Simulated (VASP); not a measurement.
# NbCo2 (Fd-3m) in VASP: single point with PBEsol

Aim: the single point of NbCo2 with PBEsol.

Everything below comes from runs of VASP 6.6.1. Logs are shortened: lines on timing, memory, paths and dates and some standing lists are left out, and cuts for length are marked.

**1. The cell of the first run**

It takes space group Fd-3m (No. 227, cubic). The conventional cell has a = 6.774 Å, b = 6.774 Å, c = 6.774 Å, α = 90.00°, β = 90.00°, γ = 90.00°. Within 3.7 Å of Nb (site symmetry -43m) lie 12 Co at 2.81 Å and 4 Nb at 2.93 Å. Within 3.2 Å of Co (site symmetry -3m) lie 6 Co at 2.39 Å and 6 Nb at 2.81 Å.

**2. Single point, PBEsol, collinear spin, ferromagnetic start**

File INCAR:

```
SYSTEM = NbCo2
PREC     = Accurate       ! precision mode
ENCUT    = 520            ! plane-wave cutoff, eV
EDIFF    = 1E-6           ! SCF threshold, eV
ISMEAR   = -1             ! smearing method
SIGMA    = 0.1            ! smearing width, eV
LREAL    = .FALSE.        ! projectors in reciprocal space
LASPH    = .TRUE.         ! aspherical terms in the spheres
NELM     = 150            ! most SCF steps
ALGO     = Normal         ! electronic algorithm
ISIF     = 2              ! what is computed and relaxed
LWAVE    = .FALSE.        ! write WAVECAR
LCHARG   = .FALSE.        ! write CHGCAR
ISPIN    = 2              ! spin polarisation
MAGMOM   = 1.5 1.5 4.5 4.5 4.5 4.5 ! initial moments
LORBIT   = 11             ! projections on sites
LMAXMIX  = 4              ! l up to which the mixer works
GGA      = PS             ! functional
NBANDS   = 44             ! bands
```

File KPOINTS:

```
Automatic mesh
0
G
  6 6 6
  0 0 0
```

File POSCAR:

```
NbCo2
1.0
    0.0000000000      3.3870000000      3.3870000000
    3.3870000000      0.0000000000      3.3870000000
    3.3870000000      3.3870000000      0.0000000000
Nb Co
2 4
Direct
    0.5000000000      0.5000000000      0.5000000000
    0.7500000000      0.7500000000      0.7500000000
    0.1250000000      0.1250000000      0.1250000000
    0.6250000000      0.1250000000      0.1250000000
    0.1250000000      0.1250000000      0.6250000000
    0.1250000000      0.6250000000      0.1250000000
```

Potentials or basis: VASP PAW PBE potentials, release 64 (Nb_sv, Co).

The run is started by

```
$ cat potpaw_PBE.64/Nb_sv/POTCAR potpaw_PBE.64/Co/POTCAR > POTCAR
$ mpirun -np 1 vasp_std > vasp.out
```

OUTCAR:

```text
SYSTEM = NbCo2
   PREC = Accurate
   ENCUT = 520
   EDIFF = 1E-6
   ISMEAR = -1
   LREAL = .FALSE.
   LASPH = .TRUE.
   NELM = 150
   ISIF = 2
   ISPIN = 2
   LORBIT = 11
   GGA = PS

 ion  position               nearest neighbor table
   1  0.500  0.500  0.500-   3 2.81   5 2.81   6 2.81   3 2.81   4 2.81   5 2.81   3 2.81   4 2.81
                             6 2.81   4 2.81   5 2.81   6 2.81   2 2.93   2 2.93   2 2.93   2 2.93
   2  0.750  0.750  0.750-   4 2.81   5 2.81   6 2.81   3 2.81   4 2.81   6 2.81   3 2.81   4 2.81
                             5 2.81   3 2.81   5 2.81   6 2.81   1 2.93   1 2.93   1 2.93   1 2.93
   3  0.125  0.125  0.125-   4 2.39   5 2.39   6 2.39   5 2.39   6 2.39   4 2.39   1 2.81   2 2.81
                             1 2.81   2 2.81   1 2.81   2 2.81
   4  0.625  0.125  0.125-   3 2.39   5 2.39   6 2.39   3 2.39   5 2.39   6 2.39   2 2.81   1 2.81
                             1 2.81   2 2.81   2 2.81   1 2.81
   5  0.125  0.125  0.625-   3 2.39   3 2.39   4 2.39   6 2.39   6 2.39   4 2.39   1 2.81   2 2.81
                             1 2.81   2 2.81   1 2.81   2 2.81
   6  0.125  0.625  0.125-   3 2.39   5 2.39   3 2.39   4 2.39   5 2.39   4 2.39   2 2.81   1 2.81
                             2 2.81   2 2.81   1 2.81   1 2.81

  LATTYP: Found a face centered cubic cell.
 ALAT       =     6.7740000000

  Lattice vectors:

 A1 = (   0.0000000000,   3.3870000000,   3.3870000000)
 A2 = (   3.3870000000,   0.0000000000,   3.3870000000)
 A3 = (   3.3870000000,   3.3870000000,   0.0000000000)

Analysis of symmetry for initial positions (statically):
=====================================================================
 Subroutine PRICEL returns:
 Original cell was already a primitive cell.

 Routine SETGRP: Setting up the symmetry group for a
 face centered cubic supercell.

 Subroutine GETGRP returns: Found 48 space group operations
 (whereof 24 operations were pure point group operations)
 out of a pool of 48 trial point group operations.

The static configuration has the point symmetry T_d .
 The point group associated with its full space group is O_h .

Analysis of symmetry for dynamics (positions and initial velocities):
=====================================================================
 Subroutine PRICEL returns:
 Original cell was already a primitive cell.

 Routine SETGRP: Setting up the symmetry group for a
 face centered cubic supercell.

 Subroutine GETGRP returns: Found 48 space group operations
 (whereof 24 operations were pure point group operations)
 out of a pool of 48 trial point group operations.

The dynamic configuration has the point symmetry T_d .
 The point group associated with its full space group is O_h .

Analysis of structural, dynamic, and magnetic symmetry:
=====================================================================
 Subroutine PRICEL returns:
 Original cell was already a primitive cell.

 Routine SETGRP: Setting up the symmetry group for a
 face centered cubic supercell.

 Subroutine GETGRP returns: Found 48 space group operations
 (whereof 24 operations were pure point group operations)
 out of a pool of 48 trial point group operations.

The overall configuration has the point symmetry T_d .
 The point group associated with its full space group is O_h .

 Subroutine INISYM returns: Found 48 space group operations
 (whereof 24 operations are pure point group operations),
 and found     1 'primitive' translations

----------------------------------------------------------------------------------------

                                     Primitive cell

  volume of cell :      77.7098

  direct lattice vectors                    reciprocal lattice vectors
     0.000000000  3.387000000  3.387000000    -0.147623265  0.147623265  0.147623265
     3.387000000  0.000000000  3.387000000     0.147623265 -0.147623265  0.147623265
     3.387000000  3.387000000  0.000000000     0.147623265  0.147623265 -0.147623265

  length of vectors
     4.789941336  4.789941336  4.789941336     0.255690996  0.255690996  0.255690996

  position of ions in fractional coordinates (direct lattice)
     0.500000000  0.500000000  0.500000000
     0.750000000  0.750000000  0.750000000
     0.125000000  0.125000000  0.125000000
     0.625000000  0.125000000  0.125000000
[... 56 lines left out ...]
   k-points           NKPTS =     16   k-points in BZ     NKDIM =     16   number of bands    NBANDS=     44
   number of dos      NEDOS =    301   number of ions     NIONS =      6
   total plane-waves  NPLWV =  46656
   dimension x,y,z NGX =    36 NGY =   36 NGZ =   36
   dimension x,y,z NGXF=    72 NGYF=   72 NGZF=   72
   ions per type =               2   4
   NGX,Y,Z   is equivalent  to a cutoff of  12.49, 12.49, 12.49 a.u.
   NGXF,Y,Z  is equivalent  to a cutoff of  24.99, 24.99, 24.99 a.u.
 SYSTEM =  NbCo2
   PREC   = accura    normal or accurate (medium, high low for compatibility)
   ISTART =      0    job   : 0-new  1-cont  2-samecut
   ICHARG =      2    charge: 1-file 2-atom 10-const
   ISPIN  =      2    spin polarized calculation?
   LNONCOLLINEAR =      F non collinear calculations
   LSORBIT =      F    spin-orbit coupling
   LASPH  =      T    aspherical Exc in radial PAW
   ENCUT  =  520.0 eV  38.22 Ry    6.18 a.u.   8.91  8.91  8.91*2*pi/ulx,y,z
   NELM   =    150;   NELMIN=  2; NELMDL= -5     # of ELM steps
   EDIFF  = 0.1E-05   stopping-criterion for ELM
   LREAL  =      F    real-space projection
   EDIFFG = 0.1E-04   stopping-criterion for IOM
   NSW    =      0    number of steps for IOM
   IBRION =     -1    ionic relax: 0-MD 1-quasi-New 2-CG
   NFREE  =      0    steps in history (QN), initial steepest desc. (CG)
   ISIF   =      2    stress and relaxation
   ISYM   =      2    0-nonsym 1-usesym 2-fastsym
   POTIM  = 0.5000    time-step for ionic-motion
   TEBEG  =    0.0;   TEEND  =   0.0 temperature during run
   PSTRESS=    0.0 pullay stress
   NELECT =      62.0000    total number of electrons
   NUPDOWN=      -1.0000    fix difference up-down
   EMIN   =  10.00;   EMAX   =-10.00  energy-range for DOS
   EFERMI =   0.00;   METHOD = LEGACY
   ISMEAR =    -1;   SIGMA  =   0.10  broadening in eV -4-tet -1-fermi 0-gaus
   EFERMI_NEDOS =   21; number of points for ismear=-14 and -15
   IALGO  =     38    algorithm
   IMIX   =      4    mixing-type and parameters
     AMIX     =   0.40;   BMIX     =  1.00
     AMIX_MAG =   1.60;   BMIX_MAG =  1.00
  volume/ion in A,a.u.               =      12.95        87.40
  Fermi-wavevector in a.u.,A,eV,Ry     =   1.518379  2.869320 31.367890  2.305475
  Thomas-Fermi vector in A             =   2.627508
   LORBIT       =     11    0 simple, 1 ext, 2 COOP (PROOUT), +10 PAW based schemes
   GGA     = PS    functional components
   LHFCALC =     F    Hartree Fock is set to
   AEXX    =    0.0000 exact exchange contribution
   IVDW    =     0    specifies the selected vdW correction
   LEPSILON=     F    determine dielectric tensor
   LRPA    =     F    only Hartree local field effects (RPA)
 spin polarized calculation
  energy-cutoff  :      520.00
  volume of cell :       77.71
 maximum number of plane-waves:      2121
   NGX = 17   NGY = 17   NGZ = 17

 number of electron      62.0000029 magnetization      -0.0084112

 number of electron      62.0000029 magnetization       0.0065395

 Free energy of the ion-electron system (eV)
  ---------------------------------------------------
  ext. energy  EPLUGINS =         0.00000000
  ---------------------------------------------------
  free energy    TOTEN  =       -54.00613626 eV

  energy without entropy =      -53.67645793  energy(sigma->0) =      -53.84129710

 E-fermi :  10.9879     XC(G=0): -13.2994

 val. band max:       10.9425024225   @ k =   0.5000   0.1667   0.0000
 cond. band min:      10.9880964818   @ k =  -0.3333   0.1667   0.0000
 fundamental gap:      0.0455940593
 Fermi energy:        10.9878965850

 spin component 1

 k-point     1 :       0.0000    0.0000    0.0000
  band No.  band energies     occupation
      1     -43.9975      1.00000
      2     -43.8407      1.00000
      3     -20.1910      1.00000
      4     -20.1910      1.00000
      5     -20.1910      1.00000
      6     -19.8122      1.00000
[... 725 lines left out ...]
     42      13.8370      0.00000
     43      17.5584      0.00000
 Fermi energy:        10.9878965850

 spin component 2

 k-point     1 :       0.0000    0.0000    0.0000
  band No.  band energies     occupation
      1     -43.9976      1.00000
      2     -43.8408      1.00000
      3     -20.1911      1.00000
      4     -20.1911      1.00000
      5     -20.1911      1.00000
      6     -19.8123      1.00000
[... 725 lines left out ...]
     42      13.8373      0.00000
     43      17.5588      0.00000
 [bands above 43 left out]

------------------------ aborting loop because EDIFF is reached ----------------------------------------

  FORCE on cell =-STRESS in cart. coord.  units (eV):
  Direction    XX          YY          ZZ          XY          YZ          ZX
  --------------------------------------------------------------------------------------
  -------------------------------------------------------------------------------------
  Total       -6.4605601     -6.4605601     -6.4605601      0.0000000     -0.0000000      0.0000000
  in kB     -133.2002891   -133.2002891   -133.2002891      0.0000000     -0.0000000      0.0000000
  external PRESSURE =    -133.2002891 kB  Pullay stress =       0.0000000 kB

 VOLUME and BASIS-vectors are now :
 -----------------------------------------------------------------------------
  energy-cutoff  :      520.00
  volume of cell :       77.71
      direct lattice vectors                 reciprocal lattice vectors
     0.000000000  3.387000000  3.387000000    -0.147623265  0.147623265  0.147623265
     3.387000000  0.000000000  3.387000000     0.147623265 -0.147623265  0.147623265
     3.387000000  3.387000000  0.000000000     0.147623265  0.147623265 -0.147623265

 POSITION                                       TOTAL-FORCE (eV/Angst)
 -----------------------------------------------------------------------------------
      3.38700      3.38700      3.38700        -0.000000     -0.000000     -0.000000
      5.08050      5.08050      5.08050         0.000000      0.000000      0.000000
      0.84675      0.84675      0.84675         0.000000     -0.000000     -0.000000
      0.84675      2.54025      2.54025         0.000000     -0.000000     -0.000000
      2.54025      2.54025      0.84675         0.000000     -0.000000     -0.000000
      2.54025      0.84675      2.54025         0.000000     -0.000000     -0.000000
 -----------------------------------------------------------------------------------
    total drift:                                0.000000      0.000000      0.000000

  FREE ENERGIE OF THE ION-ELECTRON SYSTEM (eV)
  ---------------------------------------------------
  free  energy   TOTEN  =       -54.0061362569 eV

  energy  without entropy=      -53.6764579348  energy(sigma->0) =      -53.84129710

 total charge

# of ion       s       p       d       tot
------------------------------------------
    1        2.209   6.020   2.319  10.548
    2        2.209   6.020   2.319  10.548
    3        0.522   0.567   7.292   8.380
    4        0.522   0.567   7.292   8.380
    5        0.522   0.567   7.292   8.380
    6        0.522   0.567   7.292   8.380
--------------------------------------------------
tot          6.505  14.309  33.804  54.618

 magnetization (x)

# of ion       s       p       d       tot
------------------------------------------
    1        0.000  -0.000  -0.000  -0.000
    2        0.000  -0.000  -0.000  -0.000
    3       -0.000  -0.000   0.002   0.002
    4       -0.000  -0.000   0.002   0.002
    5       -0.000  -0.000   0.002   0.002
    6       -0.000  -0.000   0.002   0.002
--------------------------------------------------
tot          0.000  -0.000   0.007   0.007
```

Run time: 3.9 min. Hardware: 1 thread of Intel Xeon Platinum 8259CL at 2.50GHz (Skylake/Cascade Lake), shared host; peak memory 0.29 GiB.

Results:

```
Free energy                                           : -54.0061 eV
Pressure                                              : -13.3 GPa
Band gap on the k mesh                                : zero (filled and empty bands overlap)
Net moment                                            : 0.01 μB per cell
Valence electrons inside the program's atomic spheres : Nb 10.55; Co 8.38
```

Levels at points of the mesh, in eV from the Fermi level:
Spin up:
```csv
k point,band 28,band 29,band 30,band 31,band 32,band 33,band 34,band 35
"(0.00, 0.00, 0.00)",-0.72,-0.61,-0.61,-0.61,0.65,0.65,0.65,0.79
"(0.50, 0.00, 0.00)",-0.42,-0.42,-0.34,-0.34,0.35,0.35,0.65,0.66
"(0.50, 0.50, 0.00)",-0.60,-0.58,-0.58,-0.30,-0.30,0.62,0.62,1.49
```
Spin down:
```tsv
k point	band 27	band 28	band 29	band 30	band 31	band 32	band 33	band 34	band 35	band 36
(0.00, 0.00, 0.00)	-0.72	-0.72	-0.61	-0.61	-0.61	0.65	0.65	0.65	0.79	0.79
(0.50, 0.00, 0.00)	-0.67	-0.42	-0.42	-0.34	-0.34	0.35	0.35	0.65	0.66	1.08
(0.50, 0.50, 0.00)	-0.60	-0.60	-0.57	-0.57	-0.30	-0.30	0.62	0.62	1.49	1.49
```

Caveat: the PAW data sets were made with another functional, which shifts forces and pressure a little.
